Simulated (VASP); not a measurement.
The system is TePb2S.

```xyz
4
Lattice="2.2220 1.2829 7.2599 -2.2220 1.2829 7.2599 0.0000 -2.5657 7.2599" Properties=species:S:1:pos:R:3 pbc="T T T"
Pb    0.0000    0.0000    5.6254
Pb    0.0000    0.0000   16.1542
Te    0.0000    0.0000   10.8898
S     0.0000    0.0000    0.0000
```

The cell comes from a database or a generator and needn't be the stable form of this composition.

* Program: VASP 6.6.1
* Task: relaxation of cell and atoms
* Functional: LDA
* Potentials or basis: VASP PAW LDA potentials, release 64 (Pb_d, Te, S)
* Cutoff: 600 eV
* k mesh: 6 × 6 × 6
* Occupations: gaussian, width 0.02 eV
* Spin: no spin polarisation

At the start: pressure -3.9 GPa; volume 31.04 Å³/atom.

How do energy, volume and symmetry change on relaxing?

Over 13 steps the energy falls by 33.3 meV/atom and the volume is 28.51 Å³/atom (-8.1 %); space group R-3m (No. 166, to 0.05 Å).

The path:
```tsv
step	energy change (eV)	largest force (eV/Å)	pressure (GPa)	volume (Å³)
1	0.0000	0.0394	-3.91	124.17
2	-0.1165	0.1051	1.71	111.04
3	-0.1322	0.0886	-0.04	114.16
4	-0.1322	0.0858	0.07	113.96
5	-0.1328	0.0534	0.11	113.95
6	-0.1331	0.0329	0.11	113.93
7	-0.1333	0.0111	0.10	113.91
8	-0.1333	0.0099	0.10	113.91
9	-0.1333	0.0057	0.08	113.91
10	-0.1333	0.0054	0.10	113.91
11	-0.1333	0.0033	-0.06	114.29
12	-0.1334	0.0108	-0.07	114.13
13	-0.1334	0.0076	0.03	114.05
```

Final structure:
```
CELL_PARAMETERS angstrom
2.16147 1.24793 7.04718
-2.16147 1.24793 7.04718
0.00000 -2.49586 7.04718
ATOMIC_POSITIONS crystal
Pb 0.25892 0.25892 0.25892
Pb 0.74108 0.74108 0.74108
Te 0.50000 0.50000 0.50000
S 0.00000 0.00000 0.00000
```

The LDA cell relaxation behind this (4 atoms in its input) needed 16 min on 2 MPI ranks of AMD EPYC 9R45 (Zen 5). Launch command: `mpirun -np 2 vasp_std > vasp.out`. The host was shared with other jobs, which can slow a run.
